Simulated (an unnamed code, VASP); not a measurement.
**HfS2 in two plane-wave programs**

Aim: how closely do two programs agree when they are given the same cell, functional and k mesh? The cell is taken from a series of runs on this material, whose earlier steps may have relaxed, scaled, displaced or heated it; both programs get it as it stands.

Method: plane waves, with VASP 6.6.1 beside it; PBE with D3(BJ), in the unnamed code.

### Step 1. Starting point

Symmetry: P-3m1, No. 164, trigonal system. Conventional cell: a = 3.546 Å, b = 3.546 Å, c = 5.488 Å, α = 90.00°, β = 90.00°, γ = 120.00°. Nearest to S lie 3 Hf at 2.52 Å. Nearest to Hf lie 6 S at 2.52 Å. Farther neighbours and most contacts between anions are not listed.

As a file:

```xyz
3
Lattice="3.5459 0.0000 0.0000 -1.7730 3.0709 0.0000 0.0000 0.0000 5.4879" Properties=species:S:1:pos:R:3 pbc="T T T"
S     1.7730    1.0236    4.0212
S     0.0000    2.0473    1.4667
Hf    0.0000    0.0000    0.0000
```

### Step 2. VASP: zone-centre phonons, PBE with D3(BJ), pair 1

Second derivatives magnify differences that forces hide, and they need a tight electronic threshold.

Lines of VASP's logs that name or quote its potential files are left out.

INCAR reads:

```
SYSTEM = HfS2
PREC = Accurate
ENCUT = 500
EDIFF = 1E-08
NELM = 120
ISMEAR = 0
SIGMA = 0.01
LREAL = .FALSE.
ALGO = Normal
GGA = PE
IVDW = 12
NBANDS = 17
LASPH = .TRUE.
LORBIT = 11
LWAVE = .FALSE.
LCHARG = .FALSE.
ISIF = 2
IBRION = 6
NFREE = 2
POTIM = 0.015
NSW = 1
GGA_COMPAT = .FALSE.
EFERMI = MIDGAP
KPAR = 2
```

POSCAR reads:

```
HfS2
1.0
    3.5459461602      0.0000000000      0.0000000000
   -1.7729730801      3.0708794552      0.0000000000
    0.0000000000      0.0000000000      5.4878851573
S Hf
2 1
Direct
    0.6666666667      0.3333333333      0.7327419974
    0.3333333333      0.6666666667      0.2672580026
    0.0000000000      0.0000000000      0.0000000000
```

KPOINTS reads:

```
Automatic mesh
0
Gamma
9 9 6
0 0 0
```

Potentials, in the order of the species: S and Hf_pv (PBE family, release 64).

On the command line:

```console
> mpirun -np 2 vasp_std
```

Numbers of over 12 decimals in the logs are rounded to 6 here.

What it wrote:

```text
[banner, memory and clock lines left out]
running    2 mpi-ranks, on    1 nodes
 distrk:  each k-point on    1 cores,    2 groups
 distr:  one band on    1 cores,    1 groups

 POSCAR found type information on POSCAR S Hf
 POSCAR found :  2 types and       3 ions
 LDA part: xc-table for (Slater+PW92), standard interpolation
 POSCAR, INCAR and KPOINTS ok, starting setup
 FFT: planning ... GRIDC
 FFT: planning ... GRID_SOFT
 FFT: planning ... GRID
 WAVECAR not read
 entering main loop
       N       E                     dE             d eps       ncg     rms          rms(c)
DAV:   1     0.889133111666E+02    0.88913E+02   -0.10976E+04  2108   0.113E+03
DAV:   2    -0.195631976418E+02   -0.10848E+03   -0.10576E+03  2808   0.240E+02
DAV:   3    -0.242953588843E+02   -0.47322E+01   -0.47199E+01  2798   0.443E+01
DAV:   4    -0.243456562548E+02   -0.50297E-01   -0.50278E-01  2944   0.531E+00
DAV:   5    -0.243465722245E+02   -0.91597E-03   -0.91582E-03  2975   0.661E-01    0.531E+01
DAV:   6    -0.228128150929E+02    0.15338E+01   -0.43786E+00  2441   0.102E+01    0.387E+01
DAV:   7    -0.227732170071E+02    0.39598E-01   -0.16290E+00  2874   0.751E+00    0.309E+00
DAV:   8    -0.227188211539E+02    0.54396E-01   -0.23128E-01  2518   0.291E+00    0.193E+00
DAV:   9    -0.227145374257E+02    0.42837E-02   -0.33126E-02  2782   0.105E+00    0.595E-01
DAV:  10    -0.227147167047E+02   -0.17928E-03   -0.29016E-03  2603   0.303E-01    0.335E-01
DAV:  11    -0.227147884959E+02   -0.71791E-04   -0.34988E-04  2720   0.116E-01    0.315E-01
DAV:  12    -0.227147559990E+02    0.32497E-04   -0.10757E-04  2436   0.581E-02    0.469E-02
DAV:  13    -0.227147568748E+02   -0.87581E-06   -0.88203E-06  2894   0.180E-02    0.454E-03
DAV:  14    -0.227147569702E+02   -0.95466E-07   -0.44292E-07  2719   0.419E-03    0.323E-03
DAV:  15    -0.227147569801E+02   -0.98366E-08   -0.45793E-08  2804   0.131E-03
   1 F= -.23836121E+02 E0= -.23836121E+02  d E =0.000000E+00
[... from here on, the cycles between the ionic steps are left out ...]
   2 F= -.23835527E+02 E0= -.23835527E+02  d E =0.000000E+00
   3 F= -.23835527E+02 E0= -.23835527E+02  d E =0.000000E+00
   4 F= -.23835839E+02 E0= -.23835839E+02  d E =0.000000E+00
   5 F= -.23833776E+02 E0= -.23833776E+02  d E =0.000000E+00
   6 F= -.23835614E+02 E0= -.23835614E+02  d E =0.000000E+00
   7 F= -.23835614E+02 E0= -.23835614E+02  d E =0.000000E+00
   8 F= -.23834168E+02 E0= -.23834168E+02  d E =0.000000E+00
 Finite differences progress:
  Degree of freedom:   4/  4
  Displacement:        1/  2
  Total:               7/  8
 bond charge predicted
       N       E                     dE             d eps       ncg     rms          rms(c)
DAV:   1    -0.226998855482E+02    0.12918E-01   -0.26301E+00  2110   0.126E+01    0.104E+00
DAV:   2    -0.227129030132E+02   -0.13017E-01   -0.15031E-01  2578   0.268E+00    0.441E-01
DAV:   3    -0.227128926374E+02    0.10376E-04   -0.20193E-03  2803   0.376E-01    0.248E-01
DAV:   4    -0.227128091566E+02    0.83481E-04   -0.32100E-04  2921   0.106E-01    0.130E-01
DAV:   5    -0.227128022903E+02    0.68662E-05   -0.80478E-05  2657   0.650E-02    0.647E-02
DAV:   6    -0.227128034572E+02   -0.11668E-05   -0.76962E-06  2790   0.191E-02    0.353E-02
DAV:   7    -0.227128042797E+02   -0.82255E-06   -0.80610E-06  2330   0.149E-02    0.213E-02
DAV:   8    -0.227128038531E+02    0.42658E-06   -0.16196E-06  2288   0.714E-03    0.677E-03
DAV:   9    -0.227128038765E+02   -0.23304E-07   -0.26974E-07  2820   0.280E-03    0.246E-03
DAV:  10    -0.227128038799E+02   -0.34020E-08   -0.68221E-09  1421   0.588E-04
   9 F= -.23834168E+02 E0= -.23834168E+02  d E =0.000000E+00
 Finite differences progress:
  Degree of freedom:   4/  4
  Displacement:        2/  2
  Total:               8/  8
```

From OUTCAR (step 2):

```text
ion  position               nearest neighbor table
   1  0.667  0.333  0.733-   3 2.52   3 2.52   3 2.52
   2  0.333  0.667  0.267-   3 2.52   3 2.52   3 2.52
   3  0.000  0.000  0.000-   1 2.52   2 2.52   1 2.52   2 2.52   1 2.52   2 2.52

  LATTYP: Found a hexagonal cell.
 ALAT       =     3.5459461602
 C/A-ratio  =     1.5476504463

 Subroutine GETGRP returns: Found 12 space group operations
 (whereof 12 operations were pure point group operations)

The static configuration has the point symmetry D_3d.

 Found     62 irreducible k-points:

   k-points           NKPTS =     62   k-points in BZ     NKDIM =     62   number of bands    NBANDS=     17

   dimension x,y,z NGX =    28 NGY =   28 NGZ =   40
   dimension x,y,z NGXF=    56 NGYF=   56 NGZF=   80

   ENCUT  =  500.0 eV  36.75 Ry    6.06 a.u.   6.47  6.47 10.01*2*pi/ulx,y,z

   NELECT =      22.0000    total number of electrons

 k-points in reciprocal lattice and weights: Automatic mesh
   0.00000000  0.00000000  0.00000000       0.002
   0.11111111  0.00000000  0.00000000       0.012
   0.22222222 -0.00000000  0.00000000       0.012
   0.33333333  0.00000000  0.00000000       0.012
   0.44444444 -0.00000000  0.00000000       0.012
   0.11111111  0.11111111  0.00000000       0.012
   0.22222222  0.11111111  0.00000000       0.025
   0.33333333  0.11111111  0.00000000       0.025
   0.44444444  0.11111111  0.00000000       0.012
[...]
0.33333333  0.22222222  0.50000000       0.025
   0.33333333  0.33333333  0.50000000       0.004

 Edisp (eV)   -1.12136

 average (electrostatic) potential at core
       1 -86.2032       2 -86.1335       3 -37.8940

 E-fermi :   5.1095

 k-point     1 :       0.0000    0.0000    0.0000
  band No.  band energies     occupation
    ...
      7       1.6449      2.00000
      8       1.6449      2.00000
      9       4.4746      2.00000
     10       4.4746      2.00000
     11       4.8704      2.00000
     12       6.4892      0.00000
     13       6.4892      0.00000
     14       6.9341      0.00000
     15       9.5889      0.00000
     16       9.5889      0.00000
    ...

 k-point     2 :       0.1111    0.0000    0.0000
  band No.  band energies     occupation
    ...
      7       1.4971      2.00000
      8       1.7215      2.00000
      9       3.5332      2.00000
     10       4.0953      2.00000
     11       4.7048      2.00000
     12       6.4337      0.00000
     13       6.9036      0.00000
     14       7.1726      0.00000
     15       9.4343      0.00000
     16       9.6478      0.00000
    ...

 k-point     3 :       0.2222   -0.0000    0.0000
  band No.  band energies     occupation
    ...
      7       1.2259      2.00000
      8       1.8883      2.00000
      9       1.9767      2.00000
     10       3.4978      2.00000
     11       4.0631      2.00000
     12       6.0467      0.00000
     13       7.5633      0.00000
     14       7.7320      0.00000
     15      10.0215      0.00000
     16      10.0837      0.00000
    ...

 Edisp (eV)   -1.12136

  Total       1.23518     1.23518     1.25393     0.00000     0.00000     0.00000
  in kB      33.11625    33.11625    33.61881     0.00000     0.00000     0.00000
  external pressure =       33.28 kB  Pullay stress =        0.00 kB

  energy-cutoff  :      500.00
  volume of cell :       59.76
      direct lattice vectors                 reciprocal lattice vectors
     3.545946160  0.000000000  0.000000000     0.282012178  0.162819807  0.000000000
    -1.772973080  3.070879455  0.000000000     0.000000000  0.325639614  0.000000000
     0.000000000  0.000000000  5.487885157     0.000000000  0.000000000  0.182219557

 POSITION                                       TOTAL-FORCE (eV/Angst)
 -----------------------------------------------------------------------------------
      1.77297      1.02363      4.02120        -0.000000      0.000000     -0.062759
     -0.00000      2.04725      1.46668        -0.000000     -0.000000     -0.198807
      0.00000      0.00000     -0.01500         0.000000     -0.000000      0.261565
 -----------------------------------------------------------------------------------
    total drift:                                0.000001      0.000000      0.000168

  FREE ENERGIE OF THE ION-ELECTRON SYSTEM (eV)
  ---------------------------------------------------
  free  energy   TOTEN  =       -23.8341678407 eV

  energy  without entropy=      -23.8341678407  energy(sigma->0) =      -23.83416784

 Eigenvectors and eigenvalues of the dynamical matrix
 ----------------------------------------------------

   1 f  =   10.586749 THz    66.518504 2PiTHz  353.135924 cm-1    43.783255 meV
             X         Y         Z           dx          dy          dz
      1.772973  1.023626  4.021204    -0.000000   -0.000000   -0.707107
     -0.000000  2.047253  1.466681    -0.000000   -0.000000    0.707107
      0.000000  0.000000  0.000000     0.000000   -0.000000   -0.000000

   2 f  =    9.502041 THz    59.703082 2PiTHz  316.953956 cm-1    39.297264 meV
             X         Y         Z           dx          dy          dz
      1.772973  1.023626  4.021204    -0.000000    0.000000   -0.606455
     -0.000000  2.047253  1.466681    -0.000000    0.000000   -0.606455
      0.000000  0.000000  0.000000    -0.000000   -0.000000    0.514222

   3 f  =    7.969301 THz    50.072598 2PiTHz  265.827284 cm-1    32.958368 meV
             X         Y         Z           dx          dy          dz
      1.772973  1.023626  4.021204    -0.000004   -0.707107   -0.000000
     -0.000000  2.047253  1.466681     0.000004    0.707107    0.000000
      0.000000  0.000000  0.000000     0.000000    0.000000    0.000000

   4 f  =    7.969301 THz    50.072598 2PiTHz  265.827284 cm-1    32.958368 meV
             X         Y         Z           dx          dy          dz
      1.772973  1.023626  4.021204    -0.707107    0.000004   -0.000000
     -0.000000  2.047253  1.466681     0.707107   -0.000004    0.000000
      0.000000  0.000000  0.000000     0.000000    0.000000    0.000000

   5 f  =    4.838402 THz    30.400577 2PiTHz  161.391721 cm-1    20.010014 meV
             X         Y         Z           dx          dy          dz
      1.772973  1.023626  4.021204     0.000010   -0.606161    0.000000
     -0.000000  2.047253  1.466681     0.000010   -0.606161   -0.000000
      0.000000  0.000000  0.000000    -0.000008    0.514916    0.000000

   6 f  =    4.838402 THz    30.400577 2PiTHz  161.391721 cm-1    20.010014 meV
             X         Y         Z           dx          dy          dz
      1.772973  1.023626  4.021204    -0.606161   -0.000010   -0.000000
     -0.000000  2.047253  1.466681    -0.606161   -0.000010    0.000000
      0.000000  0.000000  0.000000     0.514916    0.000008    0.000000

   7 f/i=    0.001025 THz     0.006440 2PiTHz    0.034188 cm-1     0.004239 meV
             X         Y         Z           dx          dy          dz
      1.772973  1.023626  4.021204     0.000000    0.000000    0.363610
     -0.000000  2.047253  1.466681     0.000000    0.000000    0.363610
      0.000000  0.000000  0.000000     0.000000    0.000000    0.857657

   8 f/i=    0.004441 THz     0.027906 2PiTHz    0.148146 cm-1     0.018368 meV
             X         Y         Z           dx          dy          dz
      1.772973  1.023626  4.021204    -0.183568   -0.314440    0.000000
     -0.000000  2.047253  1.466681    -0.183568   -0.314440    0.000000
      0.000000  0.000000  0.000000    -0.432192   -0.740318    0.000000

   9 f/i=    0.004441 THz     0.027906 2PiTHz    0.148146 cm-1     0.018368 meV
             X         Y         Z           dx          dy          dz
      1.772973  1.023626  4.021204    -0.314440    0.183568   -0.000000
     -0.000000  2.047253  1.466681    -0.314440    0.183568   -0.000000
      0.000000  0.000000  0.000000    -0.740318    0.432192   -0.000000

 ELASTIC MODULI CONTR FROM IONIC RELAXATION (kBar)
 Direction    XX          YY          ZZ          XY          YZ          ZX
 --------------------------------------------------------------------------------
 XX        -510.8587   -304.4037   -606.4561      0.0000    284.7463     -0.0000
 YY        -304.4037   -510.8587   -606.4561      0.0000   -284.7463     -0.0000
 ZZ        -606.4561   -606.4561   -902.2591      0.0000     -0.0000     -0.0000
 XY           0.0000      0.0000      0.0000   -103.2275     -0.0000    284.7461
 YZ         284.7463   -284.7463     -0.0000     -0.0000   -785.4538      0.0000
 ZX          -0.0000     -0.0000     -0.0000    284.7461      0.0000   -785.4525
 --------------------------------------------------------------------------------

 total charge
# of ion       s       p       d       tot
------------------------------------------
    1        1.346   2.437   0.000   3.783
    2        1.346   2.437   0.000   3.783
    3        0.317   6.562   1.504   8.383
--------------------------------------------------
tot          3.009  11.436   1.504  15.949

[... 3 further parts left out ...]
```

The last energy, forces, stress and levels in OUTCAR belong to the last displaced cell, not to the cell of POSCAR. Harder data sets than Hf_pv exist (the GW ones), and pressures, volumes and forces can shift noticeably with them.

Levels, forces or a CONTCAR printed for this step are those of its last displaced cell, not of the structure at rest.

(Part 1 of 2 ends here.)

[Lines on the potential files, build, host, timing and source positions are cut from VASP's logs without a mark.]

[Logs are printed without paths, hosts, clocks, repeated set-up lines and the standing remarks that a program may print on its own settings, such as how far it seeks lower states.]

[Hosts, paths, dates, database ids (printed as entryN), source tags and the programs' standing remarks are cut or masked in the printed files.]

[VASP runs that did not converge can be left out without a line of their own.]
